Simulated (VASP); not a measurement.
# Sr2CdPt2 (Immm) in VASP: notebook

Sr2CdPt2 is run at these levels: PBEsol; tasks: single point.

Everything below comes from runs of VASP 6.6.1. Logs are shortened: lines on timing, memory, paths and dates and some standing lists are left out, and cuts for length are marked.

## 1. The cell of the first run

Symmetry: Immm, No. 71, orthorhombic system. Conventional cell: a = 4.497 Å, b = 5.822 Å, c = 8.940 Å, α = 90.00°, β = 90.00°, γ = 90.00°. Within 4.1 Å of Sr (site symmetry mm2) lie 6 Pt at 3.11 to 3.17 Å and 4 Cd at 3.42 to 3.50 Å and 5 Sr at 3.58 to 3.78 Å. Cd (site symmetry mmm) has 4 Pt at 2.74 Å and 8 Sr at 3.42 to 3.50 Å within 3.6 Å. Within 3.5 Å of Pt (site symmetry m2m) lie 2 Pt at 2.69 to 3.14 Å and 2 Cd at 2.74 Å and 6 Sr at 3.11 to 3.17 Å.

## 2. Single point, PBEsol (23.40 Å³/atom)

INCAR reads:

```
SYSTEM = Sr2CdPt2
PREC = Accurate
ENCUT = 520
EDIFF = 1E-6
ISMEAR = 0
SIGMA = 0.1
LREAL = .False.
LASPH = .True.
NELM = 100
ALGO = Fast
ISIF = 2
LWAVE = .False.
LCHARG = .False.
GGA = PS
NBANDS = 34
```

KPOINTS reads:

```
regular mesh
0
Gamma
  10 10 10
  0 0 0
```

POSCAR reads:

```
Sr2CdPt2
1.0
   -2.2483072714      2.9109890011      4.4700964773
    2.2483072714     -2.9109890011      4.4700964773
    2.2483072714      2.9109890011     -4.4700964773
Sr Cd Pt
2 1 2
Direct
    0.7001397315      0.2001397315      0.5000000000
    0.2998602685      0.7998602685      0.5000000000
    0.0000000000      0.0000000000      0.0000000000
    0.7306249757      0.5000000000      0.2306249757
    0.2693750243      0.5000000000      0.7693750243
```

Potentials or basis: VASP PAW PBE potentials, release 64 (Sr_sv, Cd, Pt).

Launch:

```sh
cat potpaw_PBE.64/Sr_sv/POTCAR potpaw_PBE.64/Cd/POTCAR potpaw_PBE.64/Pt/POTCAR > POTCAR
mpirun -np 1 vasp_std > vasp.out
```

OUTCAR:

```text
SYSTEM = Sr2CdPt2
   PREC = Accurate
   ENCUT = 520
   EDIFF = 1E-6
   ISMEAR = 0
   LREAL = .False.
   LASPH = .True.
   NELM = 100
   ISIF = 2
   GGA = PS

 ion  position               nearest neighbor table
   1  0.700  0.200  0.500-   5 3.11   4 3.11   5 3.17   5 3.17   4 3.17   4 3.17   3 3.42   3 3.42
                             3 3.50   3 3.50   2 3.58   2 3.78   2 3.78   2 3.78   2 3.78
   2  0.300  0.800  0.500-   5 3.11   4 3.11   4 3.17   5 3.17   5 3.17   4 3.17   3 3.42   3 3.42
                             3 3.50   3 3.50   1 3.58   1 3.78   1 3.78   1 3.78   1 3.78
   3  0.000  0.000  0.000-   5 2.74   4 2.74   5 2.74   4 2.74   1 3.42   2 3.42   1 3.42   2 3.42
                             1 3.50   1 3.50   2 3.50   2 3.50
   4  0.731  0.500  0.231-   5 2.69   3 2.74   3 2.74   2 3.11   1 3.11   5 3.14   2 3.17   1 3.17
                             2 3.17   1 3.17
   5  0.269  0.500  0.769-   4 2.69   3 2.74   3 2.74   2 3.11   1 3.11   4 3.14   1 3.17   1 3.17
                             2 3.17   2 3.17

  LATTYP: Found a body centered orthorhombic cell.
 ALAT       =     4.4966145428
 B/A-ratio  =     1.2947469584
 C/A-ratio  =     1.9882053197

  Lattice vectors:

 A1 = (  -2.2483072714,   2.9109890011,   4.4700964773)
 A2 = (   2.2483072714,  -2.9109890011,   4.4700964773)
 A3 = (   2.2483072714,   2.9109890011,  -4.4700964773)

Analysis of symmetry for initial positions (statically):
=====================================================================
 Subroutine PRICEL returns:
 Original cell was already a primitive cell.

 Routine SETGRP: Setting up the symmetry group for a
 body centered orthorhombic supercell.

 Subroutine GETGRP returns: Found  8 space group operations
 (whereof  8 operations were pure point group operations)
 out of a pool of  8 trial point group operations.

The static configuration has the point symmetry D_2h.

Analysis of symmetry for dynamics (positions and initial velocities):
=====================================================================
 Subroutine PRICEL returns:
 Original cell was already a primitive cell.

 Routine SETGRP: Setting up the symmetry group for a
 body centered orthorhombic supercell.

 Subroutine GETGRP returns: Found  8 space group operations
 (whereof  8 operations were pure point group operations)
 out of a pool of  8 trial point group operations.

The dynamic configuration has the point symmetry D_2h.

 Subroutine INISYM returns: Found  8 space group operations
 (whereof  8 operations are pure point group operations),
 and found     1 'primitive' translations

[... 106 lines left out ...]
   ISIF   =      2    stress and relaxation
   ISYM   =      2    0-nonsym 1-usesym 2-fastsym
   POTIM  = 0.5000    time-step for ionic-motion
   TEBEG  =    0.0;   TEEND  =   0.0 temperature during run
   PSTRESS=    0.0 pullay stress
   NELECT =      52.0000    total number of electrons
   NUPDOWN=      -1.0000    fix difference up-down
   EMIN   =  10.00;   EMAX   =-10.00  energy-range for DOS
   EFERMI =   0.00;   METHOD = LEGACY
   ISMEAR =     0;   SIGMA  =   0.10  broadening in eV -4-tet -1-fermi 0-gaus
   EFERMI_NEDOS =   21; number of points for ismear=-14 and -15
   IALGO  =     68    algorithm
   IMIX   =      4    mixing-type and parameters
     AMIX     =   0.40;   BMIX     =  1.00
     AMIX_MAG =   1.60;   BMIX_MAG =  1.00
  volume/ion in A,a.u.               =      23.40       157.94
  Fermi-wavevector in a.u.,A,eV,Ry     =   1.249256  2.360752 21.233816  1.560641
  Thomas-Fermi vector in A             =   2.383305
   LORBIT       =      0    0 simple, 1 ext, 2 COOP (PROOUT), +10 PAW based schemes
   GGA     = PS    functional components
   LHFCALC =     F    Hartree Fock is set to
   AEXX    =    0.0000 exact exchange contribution
   IVDW    =     0    specifies the selected vdW correction
   LEPSILON=     F    determine dielectric tensor
   LRPA    =     F    only Hartree local field effects (RPA)
 non-spin polarized calculation
 RMM-DIIS sequential band-by-band and
 Gauss-broadening in eV      SIGMA  =   0.10
  energy-cutoff  :      520.00
  volume of cell :      117.02
 maximum number of plane-waves:      3180
 NGX is ok and might be reduce to    48
   NGX = 21   NGY = 21   NGZ = 21

 number of electron      51.9999999 magnetization

 Free energy of the ion-electron system (eV)
  ---------------------------------------------------
  ext. energy  EPLUGINS =         0.00000000
  ---------------------------------------------------
  free energy    TOTEN  =       -22.26025078 eV

  energy without entropy =      -22.24934224  energy(sigma->0) =      -22.25479651

 E-fermi :   4.9648     XC(G=0): -10.7179

 val. band max:        4.9587866428   @ k =  -0.3000   0.5000   0.1000
 cond. band min:       4.9741062248   @ k =   0.2000  -0.2000   0.2000
 fundamental gap:      0.0153195820
 Fermi energy:         4.9648437383

 k-point     1 :       0.0000    0.0000    0.0000
  band No.  band energies     occupation
      1     -30.0617      2.00000
      2     -29.9863      2.00000
      3     -12.4178      2.00000
      4     -12.2803      2.00000
      5     -12.2218      2.00000
      6     -12.0531      2.00000
[... 877 lines left out ...]
     33       9.7784      0.00000
     34      10.0276      0.00000

 [... further k-points ...]

------------------------ aborting loop because EDIFF is reached ----------------------------------------

  FORCE on cell =-STRESS in cart. coord.  units (eV):
  Direction    XX          YY          ZZ          XY          YZ          ZX
  --------------------------------------------------------------------------------------
  -------------------------------------------------------------------------------------
  Total        2.0703774      1.8108671      1.9041230      0.0000000      0.0000000      0.0000000
  in kB       28.3456862     24.7927128     26.0694855      0.0000000      0.0000000      0.0000000
  external PRESSURE =      26.4026282 kB  Pullay stress =       0.0000000 kB

 VOLUME and BASIS-vectors are now :
 -----------------------------------------------------------------------------
  energy-cutoff  :      520.00
  volume of cell :      117.02
      direct lattice vectors                 reciprocal lattice vectors
    -2.248307271  2.910989001  4.470096477     0.000000000  0.171762930  0.111854409
     2.248307271 -2.910989001  4.470096477     0.222389531  0.000000000  0.111854409
     2.248307271  2.910989001 -4.470096477     0.222389531  0.171762930  0.000000000

 POSITION                                       TOTAL-FORCE (eV/Angst)
 -----------------------------------------------------------------------------------
      0.00000      2.91099      1.78929         0.000000      0.000000      0.004059
      2.24831      0.00000      2.68081        -0.000000      0.000000     -0.004059
      0.00000      0.00000      0.00000         0.000000      0.000000      0.000000
      0.00000      1.34269      4.47010         0.000000     -0.055308     -0.000000
      2.24831      1.56830      0.00000         0.000000      0.055308     -0.000000
 -----------------------------------------------------------------------------------
    total drift:                               -0.000000     -0.000000      0.000000

  FREE ENERGIE OF THE ION-ELECTRON SYSTEM (eV)
  ---------------------------------------------------
  free  energy   TOTEN  =       -22.2602507802 eV

  energy  without entropy=      -22.2493422447  energy(sigma->0) =      -22.25479651
```

It took 32 min on 1 thread of Oxide Virtual Turin-like, shared host; peak memory 0.79 GiB.

What came out:

| Item | Value |
| --- | --- |
| Free energy | -22.2603 eV |
| Pressure | 2.6 GPa |
| Largest force | 0.055 eV/Å |
| Band gap on the k mesh | zero (bands 26 and 27 overlap by 1.31 eV) |

Forces in eV/Å, atoms in the order of the input:
```
Sr   0.000  0.000  0.004
Sr   0.000  0.000 -0.004
Cd   0.000  0.000  0.000
Pt   0.000 -0.055  0.000
Pt   0.000  0.055  0.000
```

Stress tensor (GPa, compression positive):
```
2.83 0.00 0.00
0.00 2.48 0.00
0.00 0.00 2.61
```

Levels at points of the mesh, in eV from the Fermi level:
| k point | band 23 | band 24 | band 25 | band 26 | band 27 | band 28 | band 29 | band 30 |
| --- | --- | --- | --- | --- | --- | --- | --- | --- |
| (0.00, 0.00, 0.00) | -1.58 | -1.31 | 0.03 | 0.30 | 0.53 | 1.15 | 1.20 | 1.76 |
| (0.50, 0.00, 0.00) | -2.66 | -2.59 | -2.43 | 0.11 | 0.65 | 1.70 | 2.20 | 3.03 |
| (0.00, 0.50, 0.00) | -1.88 | -1.85 | -1.60 | 0.26 | 0.44 | 0.88 | 1.38 | 1.50 |
| (0.50, 0.50, 0.00) | -2.52 | -2.30 | -2.24 | -0.71 | -0.46 | 0.99 | 1.00 | 2.37 |
| (0.50, 0.50, 0.50) | -2.58 | -1.71 | -1.52 | -1.32 | 1.43 | 1.76 | 2.77 | 2.96 |

Caveat: the PAW data sets were made with another functional, which shifts forces and pressure a little; spin-orbit coupling is left out, which moves the levels of the heavy elements.

## 3. Single point, PBEsol (24.85 Å³/atom)

This run uses another cell than the first one, of 24.85 Å³/atom.

INCAR reads:

```
SYSTEM = Sr2CdPt2
PREC     = Accurate       ! precision mode
ENCUT    = 520            ! plane-wave cutoff, eV
EDIFF    = 1E-7           ! SCF threshold, eV
ISMEAR   = 0              ! smearing method
SIGMA    = 0.1            ! smearing width, eV
LREAL    = .FALSE.        ! projectors in reciprocal space
LASPH    = .TRUE.         ! aspherical terms in the spheres
NELM     = 60             ! most SCF steps
ALGO     = Fast           ! electronic algorithm
ISIF     = 2              ! what is computed and relaxed
LWAVE    = .FALSE.        ! write WAVECAR
LCHARG   = .TRUE.         ! write CHGCAR
GGA      = PS             ! functional
LELF     = .TRUE.         ! ELF
LVHAR    = .TRUE.       
NBANDS   = 34             ! bands
```

KPOINTS reads:

```
Automatic mesh
0
G
  10 10 10
  0 0 0
```

POSCAR reads:

```
Sr2CdPt2
1.0
   -2.2763792483      2.9606334484      4.6094526412
    2.2763792483     -2.9606334484      4.6094526412
    2.2763792483      2.9606334484     -4.6094526412
Sr Cd Pt
2 1 2
Direct
    0.6996357168      0.1996357168      0.5000000000
    0.3003642832      0.8003642832      0.5000000000
    0.0000000000      0.0000000000      0.0000000000
    0.7286398112      0.5000000000      0.2286398112
    0.2713601888      0.5000000000      0.7713601888
```

Potentials or basis: VASP PAW PBE potentials, release 64 (Sr_sv, Cd, Pt).

Launch:

```sh
cat potpaw_PBE.64/Sr_sv/POTCAR potpaw_PBE.64/Cd/POTCAR potpaw_PBE.64/Pt/POTCAR > POTCAR
mpirun -np 1 vasp_std > vasp.out
```

Run time: 52 min. Hardware: 1 thread of Oxide Virtual Turin-like, shared host; peak memory 0.82 GiB.

The run converged. Its results:

| Quantity | Value |
| --- | --- |
| Free energy | -22.2784 eV |
| Pressure | -1.7 GPa |
| Largest force | 0.035 eV/Å |
| Band gap on the k mesh | zero (bands 26 and 27 overlap by 1.28 eV) |

Forces in eV/Å, atoms in the order of the input:
```
Sr   0.000  0.000  0.009
Sr   0.000  0.000 -0.009
Cd   0.000  0.000  0.000
Pt   0.000 -0.035  0.000
Pt   0.000  0.035  0.000
```

Stress tensor (GPa, compression positive):
```
-1.58  0.00  0.00
 0.00 -1.69  0.00
 0.00  0.00 -1.74
```

Levels at points of the mesh, in eV from the Fermi level:
| k point | band 22 | band 23 | band 24 | band 25 | band 26 | band 27 | band 28 | band 29 | band 30 | band 31 |
| --- | --- | --- | --- | --- | --- | --- | --- | --- | --- | --- |
| (0.00, 0.00, 0.00) | -2.36 | -1.48 | -1.25 | -0.07 | 0.45 | 0.60 | 1.03 | 1.04 | 1.83 | 1.89 |
| (0.50, 0.00, 0.00) | -2.53 | -2.51 | -2.44 | -2.25 | 0.07 | 0.60 | 1.76 | 2.17 | 2.92 | 3.14 |
| (0.00, 0.50, 0.00) | -2.35 | -1.80 | -1.75 | -1.49 | 0.33 | 0.47 | 0.82 | 1.33 | 1.37 | 1.65 |
| (0.50, 0.50, 0.00) | -2.63 | -2.33 | -2.16 | -2.15 | -0.67 | -0.51 | 0.93 | 0.94 | 2.28 | 2.67 |
| (0.50, 0.50, 0.50) | -2.66 | -2.46 | -1.64 | -1.43 | -1.26 | 1.26 | 1.73 | 2.68 | 2.84 | 3.61 |

Caveat: the PAW data sets were made with another functional, which shifts forces and pressure a little; spin-orbit coupling is left out, which moves the levels of the heavy elements.
